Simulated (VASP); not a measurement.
# NaLiICl (P4/mmm) in VASP: vibrations by perturbation theory with PBEsol

Aim: the vibrations by perturbation theory of NaLiICl with PBEsol.

Everything below comes from runs of VASP 6.6.1. Logs are shortened: lines on timing, memory, paths and dates and some standing lists are left out, and cuts for length are marked.

## 1. The cell of the first run

It takes space group P4/mmm (No. 123, tetragonal). Conventional cell: a = 4.030 Å, b = 4.030 Å, c = 6.075 Å, α = 90.00°, β = 90.00°, γ = 90.00°. Na (site symmetry 4/mmm) has 4 Cl at 2.85 Å and 2 I at 3.04 Å within 3.8 Å. Li (site symmetry 4/mmm) has 4 I at 2.85 Å and 2 Cl at 3.04 Å within 3.8 Å. Within 3.8 Å of I (site symmetry 4/mmm) lie 4 Li at 2.85 Å and 2 Na at 3.04 Å. Within 3.8 Å of Cl (site symmetry 4/mmm) lie 4 Na at 2.85 Å and 2 Li at 3.04 Å.

## 2. Vibrations by perturbation theory, PBEsol

The input, INCAR:

```
PREC     = Accurate       # precision mode
ENCUT    = 520            # plane-wave cutoff, eV
EDIFF    = 1E-8           # SCF threshold, eV
ISMEAR   = 0              # smearing method
SIGMA    = 0.05           # smearing width, eV
LREAL    = False          # projectors in reciprocal space
LASPH    = True           # aspherical terms in the spheres
NELM     = 60             # most SCF steps
ALGO     = Normal         # electronic algorithm
ISIF     = 2              # what is computed and relaxed
LWAVE    = False          # write WAVECAR
LCHARG   = False          # write CHGCAR
GGA      = PS             # functional
NBANDS   = 20             # bands
IBRION   = 8              # ionic algorithm
NSW      = 1              # ionic steps
```

The input, KPOINTS:

```
Automatic mesh
0
Gamma
  6 6 4
```

The input, POSCAR:

```
NaLiICl
1.0
    4.0304575563      0.0000000000      0.0000000000
    0.0000000000      4.0304575563      0.0000000000
    0.0000000000      0.0000000000      6.0750998559
Na Li I Cl
1 1 1 1
Direct
    0.5000000000      0.5000000000      0.5000000000
    0.0000000000      0.0000000000      0.0000000000
    0.5000000000      0.5000000000      0.0000000000
    0.0000000000      0.0000000000      0.5000000000
```

Potentials or basis: VASP PAW PBE potentials, release 64 (Na_pv, Li_sv, I, Cl).

Launch:

```sh
cat potpaw_PBE.64/Na_pv/POTCAR potpaw_PBE.64/Li_sv/POTCAR potpaw_PBE.64/I/POTCAR potpaw_PBE.64/Cl/POTCAR > POTCAR
mpirun -np 1 vasp_std > vasp.out
```

OUTCAR:

```text
PREC = Accurate
   ENCUT = 520
   EDIFF = 1E-8
   ISMEAR = 0
   LREAL = False
   LASPH = True
   NELM = 60
   ISIF = 2
   GGA = PS
   IBRION = 8
   NSW = 1

 ion  position               nearest neighbor table
   1  0.500  0.500  0.500-   3 3.04   3 3.04
   2  0.000  0.000  0.000-   3 2.85   3 2.85   3 2.85   3 2.85
   3  0.500  0.500  0.000-   2 2.85   2 2.85   2 2.85   2 2.85   1 3.04   1 3.04
   4  0.000  0.000  0.500-

  LATTYP: Found a simple tetragonal cell.
 ALAT       =     4.0304575563
 C/A-ratio  =     1.5072978120

  Lattice vectors:

 A1 = (   4.0304575563,   0.0000000000,   0.0000000000)
 A2 = (   0.0000000000,   4.0304575563,   0.0000000000)
 A3 = (   0.0000000000,   0.0000000000,   6.0750998559)

Analysis of symmetry for initial positions (statically):
=====================================================================
 Subroutine PRICEL returns:
 Original cell was already a primitive cell.

 Routine SETGRP: Setting up the symmetry group for a
 simple tetragonal supercell.

 Subroutine GETGRP returns: Found 16 space group operations
 (whereof 16 operations were pure point group operations)
 out of a pool of 16 trial point group operations.

The static configuration has the point symmetry D_4h.

Analysis of symmetry for dynamics (positions and initial velocities):
=====================================================================
 Subroutine PRICEL returns:
 Original cell was already a primitive cell.

 Routine SETGRP: Setting up the symmetry group for a
 simple tetragonal supercell.

 Subroutine GETGRP returns: Found 16 space group operations
 (whereof 16 operations were pure point group operations)
 out of a pool of 16 trial point group operations.

The dynamic configuration has the point symmetry D_4h.

 Subroutine INISYM returns: Found 16 space group operations
 (whereof 16 operations are pure point group operations),
 and found     1 'primitive' translations

----------------------------------------------------------------------------------------

                                     Primitive cell

  volume of cell :      98.6875

  direct lattice vectors                    reciprocal lattice vectors
     4.030457556  0.000000000  0.000000000     0.248110788  0.000000000  0.000000000
     0.000000000  4.030457556  0.000000000     0.000000000  0.248110788  0.000000000
     0.000000000  0.000000000  6.075099856     0.000000000  0.000000000  0.164606348

  length of vectors
     4.030457556  4.030457556  6.075099856     0.248110788  0.248110788  0.164606348

  position of ions in fractional coordinates (direct lattice)
     0.500000000  0.500000000  0.500000000
     0.000000000  0.000000000  0.000000000
     0.500000000  0.500000000  0.000000000
     0.000000000  0.000000000  0.500000000

  ion indices of the primitive-cell ions
   primitive index   ion index
                 1           1
                 2           2
                 3           3
                 4           4

[... 112 lines left out ...]
 number of electron      23.9999991 magnetization

 Free energy of the ion-electron system (eV)
  ---------------------------------------------------
  ext. energy  EPLUGINS =         0.00000000
  ---------------------------------------------------
  free energy    TOTEN  =       -12.95780892 eV

  energy without entropy =      -12.95780892  energy(sigma->0) =      -12.95780892

 E-fermi :   1.4030     XC(G=0):  -8.3242

 val. band max:        1.1203858342   @ k =   0.5000   0.0000   0.5000
 cond. band min:       5.3079554025   @ k =   0.0000   0.0000   0.0000
 fundamental gap:      4.1875695683
 Fermi energy:         1.4029547048

 k-point     1 :       0.0000    0.0000    0.0000
  band No.  band energies     occupation
      1     -43.3199      2.00000
      2     -20.6000      2.00000
      3     -20.5505      2.00000
      4     -20.5505      2.00000
      5     -12.0483      2.00000
      6     -10.3147      2.00000
[... 541 lines left out ...]
     19      10.9046      0.00000
     20      11.2911      0.00000

 [... further k-points ...]
[... 5 lines left out ...]
  --------------------------------------------------------------------------------------
  -------------------------------------------------------------------------------------
  Total        0.0217987      0.0217987     -0.0057270      0.0000000      0.0000000      0.0000000
  in kB        0.3538987      0.3538987     -0.0929765      0.0000000      0.0000000      0.0000000
  external PRESSURE =       0.2049403 kB  Pullay stress =       0.0000000 kB

 VOLUME and BASIS-vectors are now :
 -----------------------------------------------------------------------------
  energy-cutoff  :      520.00
  volume of cell :       98.69
      direct lattice vectors                 reciprocal lattice vectors
     4.030457556  0.000000000  0.000000000     0.248110788  0.000000000  0.000000000
     0.000000000  4.030457556  0.000000000     0.000000000  0.248110788  0.000000000
     0.000000000  0.000000000  6.075099856     0.000000000  0.000000000  0.164606348

 POSITION                                       TOTAL-FORCE (eV/Angst)
 -----------------------------------------------------------------------------------
      2.01523      2.01523      3.03755         0.000000      0.000000      0.000000
      0.00000      0.00000      0.00000         0.000000      0.000000      0.000000
      2.01523      2.01523      0.00000         0.000000      0.000000      0.000000
      0.00000      0.00000      3.03755         0.000000      0.000000      0.000000
 -----------------------------------------------------------------------------------
    total drift:                                0.000000      0.000000      0.000000

  FREE ENERGIE OF THE ION-ELECTRON SYSTEM (eV)
  ---------------------------------------------------
  free  energy   TOTEN  =       -12.9578089211 eV

  energy  without entropy=      -12.9578089211  energy(sigma->0) =      -12.95780892

[... ionic steps 2 to 12 ...]

--------------------------------------- Ionic step       13  -------------------------------------------

------------------------ aborting loop because EDIFF is reached ----------------------------------------

[... ionic steps 14 to 14 ...]

--------------------------------------- Ionic step       15  -------------------------------------------

 Free energy of the ion-electron system (eV)
  ---------------------------------------------------
  ---------------------------------------------------
  free energy    TOTEN  =        -0.21014093 eV

  energy without entropy =       -0.21014093

------------------------ aborting loop because EDIFF is reached ----------------------------------------

 INTERNAL STRAIN TENSOR  FOR ION    4  DIRECTION 3   (eV/Angst):
 -----------------------------------------------------------------------------
    -0.00041  0.00000  0.00000
     0.00000 -0.00041  0.00000
    -0.00000  0.00000 -0.00217

 INTERNAL STRAIN TENSOR FOR ION    4 for displacements in x,y,z  (eV/Angst):
          X           Y           Z          XY          YZ          ZX
  --------------------------------------------------------------------------------
  x     0.00000     0.00000     0.00000     0.00000     0.00000     0.00000
  y     0.00000     0.00000     0.00000     0.00000     0.00000     0.00000
  z     0.00000     0.00000     0.00000     0.00000     0.00000     0.00000

 SECOND DERIVATIVES (NOT SYMMETRIZED)
 ------------------------------------
               1X          1Y          1Z          2X          2Y          2Z          3X          3Y          3Z          4X          4Y          4Z
  1X    -0.907300    0.000000    0.000000    0.031263    0.000000    0.000000   -0.128126    0.000000    0.000000    1.004163    0.000000    0.000000
  1Y     0.000000   -0.907300    0.000000    0.000000    0.031263    0.000000    0.000000   -0.128126    0.000000    0.000000    1.004163    0.000000
  1Z     0.000000    0.000000   -2.733120    0.000000    0.000000    0.166973    0.000000    0.000000    2.285910    0.000000    0.000000    0.280237
  2X     0.089624    0.000000    0.000000   -1.436645    0.000000    0.000000    1.135186    0.000000    0.000000    0.211835    0.000000    0.000000
  2Y     0.000000    0.089624    0.000000    0.000000   -1.436645    0.000000    0.000000    1.135186    0.000000    0.000000    0.211835    0.000000
  2Z     0.000000    0.000000    0.207461    0.000000    0.000000    0.736080    0.000000    0.000000   -0.001537    0.000000    0.000000   -0.942005
  3X    -0.114706    0.000000    0.000000    1.205570    0.000000    0.000000   -1.471413    0.000000    0.000000    0.380548    0.000000    0.000000
  3Y     0.000000   -0.114706    0.000000    0.000000    1.205570    0.000000    0.000000   -1.471413    0.000000    0.000000    0.380548    0.000000
  3Z     0.000000    0.000000    2.281995    0.000000    0.000000    0.001588    0.000000    0.000000   -3.180350    0.000000    0.000000    0.896767
  4X     1.022414    0.000000    0.000000    0.161521    0.000000    0.000000    0.381983    0.000000    0.000000   -1.565918    0.000000    0.000000
  4Y     0.000000    1.022414    0.000000    0.000000    0.161521    0.000000    0.000000    0.381983    0.000000    0.000000   -1.565918    0.000000
  4Z    -0.000000    0.000000    0.284666    0.000000    0.000000   -0.949172    0.000000    0.000000    0.903159    0.000000    0.000000   -0.238653

 Eigenvectors and eigenvalues of the dynamical matrix
 ----------------------------------------------------

   1 f  =    7.220314 THz    45.366568 2PiTHz  240.843738 cm-1    29.860804 meV
             X         Y         Z           dx          dy          dz
      2.015229  2.015229  3.037550     0.005592   -0.016392   -0.000000
      0.000000  0.000000  0.000000    -0.316411    0.927553   -0.000000
      2.015229  2.015229  0.000000     0.061081   -0.179058   -0.000000
      0.000000  0.000000  3.037550     0.018926   -0.055481    0.000000
[... 71 lines left out ...]
  12 f/i=    5.670506 THz    35.628839 2PiTHz  189.147713 cm-1    23.451317 meV
             X         Y         Z           dx          dy          dz
      2.015229  2.015229  3.037550     0.000000    0.000000    0.034076
      0.000000  0.000000  0.000000     0.000000    0.000000    0.916622
      2.015229  2.015229  0.000000     0.000000    0.000000   -0.024849
      0.000000  0.000000  3.037550     0.000000    0.000000   -0.397525

--------------------------------------------------------------------------------------------------------

 ELASTIC MODULI CONTR FROM IONIC RELAXATION (kBar)
 Direction    XX          YY          ZZ          XY          YZ          ZX
 --------------------------------------------------------------------------------
 XX           0.0000      0.0000      0.0000      0.0000      0.0000      0.0000
 YY           0.0000      0.0000      0.0000      0.0000      0.0000      0.0000
 ZZ           0.0000      0.0000      0.0000      0.0000      0.0000      0.0000
 XY           0.0000      0.0000      0.0000      0.0000      0.0000      0.0000
 YZ           0.0000      0.0000      0.0000      0.0000      0.0000      0.0000
 ZX           0.0000      0.0000      0.0000      0.0000      0.0000      0.0000
 --------------------------------------------------------------------------------
```

Wall time 30 min (1 thread of Intel Xeon 8259CL, shared host); peak memory 0.5 GiB.

What came out:

* Highest phonon frequency at Γ, LO-TO splitting left out: 241 cm⁻¹
* Most unstable mode: 189i cm⁻¹

Phonon frequencies in cm⁻¹ (negative: imaginary):
```tsv
q point	frequencies
(0.000, 0.000, 0.000)	-189 -4 -4 0 50 50 105 145 145 193 241 241
```

Caveat: the cutoff is under 1.25 times the usual one of these potentials, so pressure, stress and relaxed cells hold a basis-set (Pulay) error; some modes are imaginary; the PAW data sets were made with another functional, which shifts forces and pressure a little; spin-orbit coupling is left out, which moves the levels of the heavy elements.
